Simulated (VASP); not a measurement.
# HfPt in VASP: work function with PBE

Aim: the work function of HfPt with PBE.

Program: VASP 6.6.1. These are calculated values, not measurements. Logs are shortened: lines on timing, memory, paths and dates and some standing lists are left out, and cuts for length are marked.

### Step 1. The cell of the first run

The cell holds a slab with vacuum, 12 atoms: a = 3.370 Å, b = 4.263 Å, c = 28.558 Å, α = 90.00°, β = 90.00°, γ = 90.00°.

### Step 2. Work function, PBE (the (0 1 0) slab of HfPt, cut from the database cell, not relaxed)

INCAR

```
SYSTEM = HfPt
PREC = Accurate
ENCUT = 520
EDIFF = 1E-6
ISMEAR = 0
SIGMA = 0.05
LREAL = .False.
LASPH = .True.
NELM = 80
ALGO = Fast
ISIF = 2
LWAVE = .False.
LCHARG = .True.
LDIPOL = .True.
IDIPOL = 3
DIPOL = 0.5 0.5 0.500
GGA = PE
LELF = .True.
LVHAR = .True.
LVACPOTAV = .True.
```

KPOINTS

```
regular mesh
0
Gamma
  8 6 1
  0 0 0
```

POSCAR

```
HfPt
1.0
    3.3697090200      0.0000000000      0.0000000000
    0.0000000000      4.2631372000      0.0000000000
    0.0000000000      0.0000000000     28.5584578291
Pt Hf
6 6
Direct
    0.0000000000      0.2500000000      0.2626192228
    0.5000000000      0.7500000000      0.3760064907
    0.5000000000      0.2500000000      0.4433063660
    0.0000000000      0.7500000000      0.5566936340
    0.0000000000      0.2500000000      0.6239935093
    0.5000000000      0.7500000000      0.7373807772
    0.5000000000      0.7500000000      0.2803950975
    0.0000000000      0.2500000000      0.3582306161
    0.0000000000      0.7500000000      0.4610822407
    0.5000000000      0.2500000000      0.5389177593
    0.5000000000      0.7500000000      0.6417693839
    0.0000000000      0.2500000000      0.7196049025
```

Potentials or basis: VASP PAW PBE potentials, release 64 (Pt, Hf_pv).

Run with:

```console
cat potpaw_PBE.64/Pt/POTCAR potpaw_PBE.64/Hf_pv/POTCAR > POTCAR
mpirun -np 1 vasp_std > vasp.out
```

OUTCAR:

```text
SYSTEM = HfPt
   PREC = Accurate
   ENCUT = 520
   EDIFF = 1E-6
   ISMEAR = 0
   LREAL = .False.
   LASPH = .True.
   NELM = 80
   ISIF = 2
   GGA = PE

 ion  position               nearest neighbor table
   1  0.000  0.250  0.263-   8 2.73   7 2.76   7 2.76   7 2.76   7 2.76
   2  0.500  0.750  0.376-   7 2.73   8 2.76   8 2.76   8 2.76   8 2.76   3 2.87   3 2.87   9 2.96
                             9 2.96
   3  0.500  0.250  0.443-  10 2.73   9 2.76   9 2.76   9 2.76   9 2.76   2 2.87   2 2.87   8 2.96
                             8 2.96
   4  0.000  0.750  0.557-   9 2.73  10 2.76  10 2.76  10 2.76  10 2.76   5 2.87   5 2.87  11 2.96
                            11 2.96
   5  0.000  0.250  0.624-  12 2.73  11 2.76  11 2.76  11 2.76  11 2.76   4 2.87   4 2.87  10 2.96
                            10 2.96
   6  0.500  0.750  0.737-  11 2.73  12 2.76  12 2.76  12 2.76  12 2.76
   7  0.500  0.750  0.280-   2 2.73   1 2.76   1 2.76   1 2.76   1 2.76   8 3.51   8 3.51   8 3.51
                             8 3.51
   8  0.000  0.250  0.358-   1 2.73   2 2.76   2 2.76   2 2.76   2 2.76   3 2.96   3 2.96   7 3.51
                             7 3.51   7 3.51   7 3.51   9 3.63   9 3.63
   9  0.000  0.750  0.461-   4 2.73   3 2.76   3 2.76   3 2.76   3 2.76   2 2.96   2 2.96  10 3.51
                            10 3.51  10 3.51  10 3.51   8 3.63   8 3.63
  10  0.500  0.250  0.539-   3 2.73   4 2.76   4 2.76   4 2.76   4 2.76   5 2.96   5 2.96   9 3.51
                             9 3.51   9 3.51   9 3.51  11 3.63  11 3.63
  11  0.500  0.750  0.642-   6 2.73   5 2.76   5 2.76   5 2.76   5 2.76   4 2.96   4 2.96  12 3.51
                            12 3.51  12 3.51  12 3.51  10 3.63  10 3.63
  12  0.000  0.250  0.720-   5 2.73   6 2.76   6 2.76   6 2.76   6 2.76  11 3.51  11 3.51  11 3.51
                            11 3.51

  LATTYP: Found a simple orthorhombic cell.
 ALAT       =     3.3697090200
 B/A-ratio  =     1.2651351125
 C/A-ratio  =     8.4750516023

  Lattice vectors:

 A1 = (   3.3697090200,   0.0000000000,   0.0000000000)
 A2 = (   0.0000000000,   4.2631372000,   0.0000000000)
 A3 = (   0.0000000000,   0.0000000000,  28.5584578291)

Analysis of symmetry for initial positions (statically):
=====================================================================
 Subroutine PRICEL returns:
 Original cell was already a primitive cell.

 Routine SETGRP: Setting up the symmetry group for a
 simple orthorhombic supercell.

 Subroutine GETGRP returns: Found  8 space group operations
 (whereof  2 operations were pure point group operations)
 out of a pool of  8 trial point group operations.

The static configuration has the point symmetry C_1h.
 The point group associated with its full space group is D_2h.

Analysis of symmetry for dynamics (positions and initial velocities):
=====================================================================
 Subroutine PRICEL returns:
 Original cell was already a primitive cell.

 Routine SETGRP: Setting up the symmetry group for a
 simple orthorhombic supercell.

 Subroutine GETGRP returns: Found  8 space group operations
 (whereof  2 operations were pure point group operations)
 out of a pool of  8 trial point group operations.

The dynamic configuration has the point symmetry C_1h.
 The point group associated with its full space group is D_2h.

 Subroutine INISYM returns: Found  8 space group operations
 (whereof  2 operations are pure point group operations),
 and found     1 'primitive' translations

----------------------------------------------------------------------------------------

                                     Primitive cell

  volume of cell :     410.2574

  direct lattice vectors                    reciprocal lattice vectors
     3.369709020  0.000000000  0.000000000     0.296761529  0.000000000  0.000000000
     0.000000000  4.263137200  0.000000000     0.000000000  0.234569040  0.000000000
     0.000000000  0.000000000 28.558457829     0.000000000  0.000000000  0.035015896

  length of vectors
     3.369709020  4.263137200 28.558457829     0.296761529  0.234569040  0.035015896

  position of ions in fractional coordinates (direct lattice)
     0.000000000  0.250000000  0.262619223
     0.500000000  0.750000000  0.376006491
     0.500000000  0.250000000  0.443306366
     0.000000000  0.750000000  0.556693634
     0.000000000  0.250000000  0.623993509
     0.500000000  0.750000000  0.737380777
     0.500000000  0.750000000  0.280395097
     0.000000000  0.250000000  0.358230616
     0.000000000  0.750000000  0.461082241
     0.500000000  0.250000000  0.538917759
     0.500000000  0.750000000  0.641769384
     0.000000000  0.250000000  0.719604903

  ion indices of the primitive-cell ions
   primitive index   ion index
                 1           1
                 2           2
                 3           3
                 4           4
                 5           5
                 6           6
                 7           7
                 8           8
                 9           9
                10          10
                11          11
                12          12

----------------------------------------------------------------------------------------

 KPOINTS: regular mesh

Automatic generation of k-mesh.
 Grid dimensions read from file:
 generate k-points for:    8    6    1

 Generating k-lattice:

  Cartesian coordinates                     Fractional coordinates (reciprocal lattice)
     0.037095191  0.000000000  0.000000000     0.125000000  0.000000000  0.000000000
     0.000000000  0.039094840  0.000000000     0.000000000  0.166666667  0.000000000
     0.000000000  0.000000000  0.035015896     0.000000000  0.000000000  1.000000000

  Length of vectors
     0.037095191  0.039094840  0.035015896

  Shift w.r.t. Gamma in fractional coordinates (k-lattice)
     0.000000000  0.000000000  0.000000000

 Subroutine IBZKPT returns following result:
 ===========================================

 Found     20 irreducible k-points:

 Following reciprocal coordinates:
            Coordinates               Weight
  0.000000  0.000000  0.000000      1.000000
  0.125000  0.000000  0.000000      2.000000
  0.250000  0.000000  0.000000      2.000000
  0.375000  0.000000  0.000000      2.000000
  0.500000  0.000000  0.000000      1.000000
  0.000000  0.166667  0.000000      2.000000
[... 12 lines left out ...]
  0.375000  0.500000  0.000000      2.000000
  0.500000  0.500000  0.000000      1.000000
   k-points           NKPTS =     20   k-points in BZ     NKDIM =     20   number of bands    NBANDS=     72
   number of dos      NEDOS =    301   number of ions     NIONS =     12
   total plane-waves  NPLWV = 193536
   dimension x,y,z NGX =    28 NGY =   32 NGZ =  216
   dimension x,y,z NGXF=    56 NGYF=   64 NGZF=  432
   ions per type =               6   6
   NGX,Y,Z   is equivalent  to a cutoff of  13.81, 12.48, 12.57 a.u.
   NGXF,Y,Z  is equivalent  to a cutoff of  27.63, 24.96, 25.15 a.u.
 SYSTEM =  HfPt
   PREC   = accura    normal or accurate (medium, high low for compatibility)
   ISTART =      0    job   : 0-new  1-cont  2-samecut
   ICHARG =      2    charge: 1-file 2-atom 10-const
   ISPIN  =      1    spin polarized calculation?
   LNONCOLLINEAR =      F non collinear calculations
   LSORBIT =      F    spin-orbit coupling
   LASPH  =      T    aspherical Exc in radial PAW
   ENCUT  =  520.0 eV  38.22 Ry    6.18 a.u.   6.27  7.93 53.10*2*pi/ulx,y,z
   NELM   =     80;   NELMIN=  2; NELMDL= -5     # of ELM steps
   EDIFF  = 0.1E-05   stopping-criterion for ELM
   LREAL  =      F    real-space projection
   EDIFFG = 0.1E-04   stopping-criterion for IOM
   NSW    =      0    number of steps for IOM
   IBRION =     -1    ionic relax: 0-MD 1-quasi-New 2-CG
   NFREE  =      0    steps in history (QN), initial steepest desc. (CG)
   ISIF   =      2    stress and relaxation
   ISYM   =      2    0-nonsym 1-usesym 2-fastsym
   POTIM  = 0.5000    time-step for ionic-motion
   TEBEG  =    0.0;   TEEND  =   0.0 temperature during run
   PSTRESS=    0.0 pullay stress
   NELECT =     120.0000    total number of electrons
   NUPDOWN=      -1.0000    fix difference up-down
   EMIN   =  10.00;   EMAX   =-10.00  energy-range for DOS
   EFERMI =   0.00;   METHOD = LEGACY
   ISMEAR =     0;   SIGMA  =   0.05  broadening in eV -4-tet -1-fermi 0-gaus
   EFERMI_NEDOS =   21; number of points for ismear=-14 and -15
   IALGO  =     68    algorithm
   IMIX   =      4    mixing-type and parameters
     AMIX     =   0.40;   BMIX     =  1.00
     AMIX_MAG =   1.60;   BMIX_MAG =  1.00
  volume/ion in A,a.u.               =      34.19       230.71
  Fermi-wavevector in a.u.,A,eV,Ry     =   1.086717  2.053597 16.067850  1.180954
  Thomas-Fermi vector in A             =   2.222860
   LORBIT       =      0    0 simple, 1 ext, 2 COOP (PROOUT), +10 PAW based schemes
   GGA     = PE    functional components
   LHFCALC =     F    Hartree Fock is set to
   AEXX    =    0.0000 exact exchange contribution
   IVDW    =     0    specifies the selected vdW correction
   LEPSILON=     F    determine dielectric tensor
   LRPA    =     F    only Hartree local field effects (RPA)
 non-spin polarized calculation
 RMM-DIIS sequential band-by-band and
 Gauss-broadening in eV      SIGMA  =   0.05
  energy-cutoff  :      520.00
  volume of cell :      410.26
 maximum number of plane-waves:     11096
 NGX is ok and might be reduce to    28
   NGX = 13   NGY = 15   NGZ =107

 dipolmoment           0.000000      0.000000     -0.000000 electrons x Angstroem

 number of electron     120.0000000 magnetization

 dipolmoment           0.000000      0.000000      0.000000 electrons x Angstroem

 Free energy of the ion-electron system (eV)
  ---------------------------------------------------
  ext. energy  EPLUGINS =         0.00000000
  ---------------------------------------------------
  free energy    TOTEN  =      -106.72562116 eV

  energy without entropy =     -106.71420807  energy(sigma->0) =     -106.71991462

 E-fermi :   2.2679     XC(G=0):  -7.3046

 val. band max:        2.2534299712   @ k =   0.5000   0.0000   0.0000
 cond. band min:       2.2735255254   @ k =   0.3750   0.5000   0.0000
 fundamental gap:      0.0200955542
 Fermi energy:         2.2678862556

 k-point     1 :       0.0000    0.0000    0.0000
  band No.  band energies     occupation
      1     -29.1763      2.00000
      2     -29.1763      2.00000
      3     -29.1760      2.00000
      4     -29.1760      2.00000
      5     -29.0470      2.00000
      6     -29.0467      2.00000
[... 64 lines left out ...]
     71       4.5519      0.00000
     72       4.7747      0.00000

 k-point     2 :       0.1250    0.0000    0.0000
  band No.  band energies     occupation
      1     -29.1735      2.00000
      2     -29.1735      2.00000
      3     -29.1711      2.00000
      4     -29.1711      2.00000
      5     -29.0578      2.00000
      6     -29.0578      2.00000
[... 64 lines left out ...]
     71       4.4570      0.00000
     72       4.7095      0.00000

 k-point     3 :       0.2500    0.0000    0.0000
  band No.  band energies     occupation
      1     -29.1664      2.00000
      2     -29.1664      2.00000
      3     -29.1642      2.00000
      4     -29.1641      2.00000
      5     -29.1196      2.00000
      6     -29.1194      2.00000
[... 1264 lines left out ...]
     71       3.7550      0.00000
     72       3.7550      0.00000

 k-point    20 :       0.5000    0.5000    0.0000
  band No.  band energies     occupation
      1     -29.2113      2.00000
      2     -29.2113      2.00000
      3     -29.2085      2.00000
      4     -29.2085      2.00000
      5     -29.1278      2.00000
      6     -29.1278      2.00000
[... 64 lines left out ...]
     71       3.5226      0.00000
     72       3.5226      0.00000

------------------------ aborting loop because EDIFF is reached ----------------------------------------

  FORCE on cell =-STRESS in cart. coord.  units (eV):
  Direction    XX          YY          ZZ          XY          YZ          ZX
  --------------------------------------------------------------------------------------
  -------------------------------------------------------------------------------------
  Total        2.1639888     -0.8185239     -2.0626036     -0.0000000      0.0000000      0.0000000
  in kB        8.4510201     -3.1965793     -8.0550807     -0.0000000      0.0000000      0.0000000
  external PRESSURE =      -0.9335466 kB  Pullay stress =       0.0000000 kB

 VOLUME and BASIS-vectors are now :
 -----------------------------------------------------------------------------
  energy-cutoff  :      520.00
  volume of cell :      410.26
      direct lattice vectors                 reciprocal lattice vectors
     3.369709020  0.000000000  0.000000000     0.296761529  0.000000000  0.000000000
     0.000000000  4.263137200  0.000000000     0.000000000  0.234569040  0.000000000
     0.000000000  0.000000000 28.558457829     0.000000000  0.000000000  0.035015896

 POSITION                                       TOTAL-FORCE (eV/Angst)
 -----------------------------------------------------------------------------------
      0.00000      1.06578      7.50000         0.000000     -0.000000      0.563378
      1.68485      3.19735     10.73817        -0.000000      0.000000     -0.470305
      1.68485      1.06578     12.66015         0.000000      0.000000     -0.179800
      0.00000      3.19735     15.89831         0.000000     -0.000000      0.179800
      0.00000      1.06578     17.82029         0.000000     -0.000000      0.470305
      1.68485      3.19735     21.05846         0.000000     -0.000000     -0.563378
      1.68485      3.19735      8.00765         0.000000     -0.000000      0.148631
      0.00000      1.06578     10.23051        -0.000000      0.000000     -0.462649
      0.00000      3.19735     13.16780         0.000000     -0.000000      0.052206
      1.68485      1.06578     15.39066         0.000000     -0.000000     -0.052206
      1.68485      3.19735     18.32794         0.000000     -0.000000      0.462649
      0.00000      1.06578     20.55081         0.000000     -0.000000     -0.148631
 -----------------------------------------------------------------------------------
    total drift:                                0.000000      0.000000      0.000000

  FREE ENERGIE OF THE ION-ELECTRON SYSTEM (eV)
  ---------------------------------------------------
  free  energy   TOTEN  =      -106.7256211601 eV

  energy  without entropy=     -106.7142080739  energy(sigma->0) =     -106.71991462

 vacuum level on the upper side and lower side of the slab         6.874         6.874
```

Wall time 19 min (1 thread of Intel Xeon 6975P-C (Granite Rapids), shared host); peak memory 0.73 GiB.

What came out:

```yaml
Free_energy: -106.7256 eV
Largest_force: 0.563 eV/Å
Band_gap_on_the_k_mesh: none (metal or under the smearing width)
Work_function_of_the_upper_face: 4.61 eV
Work_function_of_the_lower_face: 4.61 eV
```

Forces on the atoms (eV/Å):
```
Pt   0.000  0.000  0.563
Pt   0.000  0.000 -0.470
Pt   0.000  0.000 -0.180
Pt   0.000  0.000  0.180
Pt   0.000  0.000  0.470
Pt   0.000  0.000 -0.563
Hf   0.000  0.000  0.149
Hf   0.000  0.000 -0.463
Hf   0.000  0.000  0.052
Hf   0.000  0.000 -0.052
Hf   0.000  0.000  0.463
Hf   0.000  0.000 -0.149
```
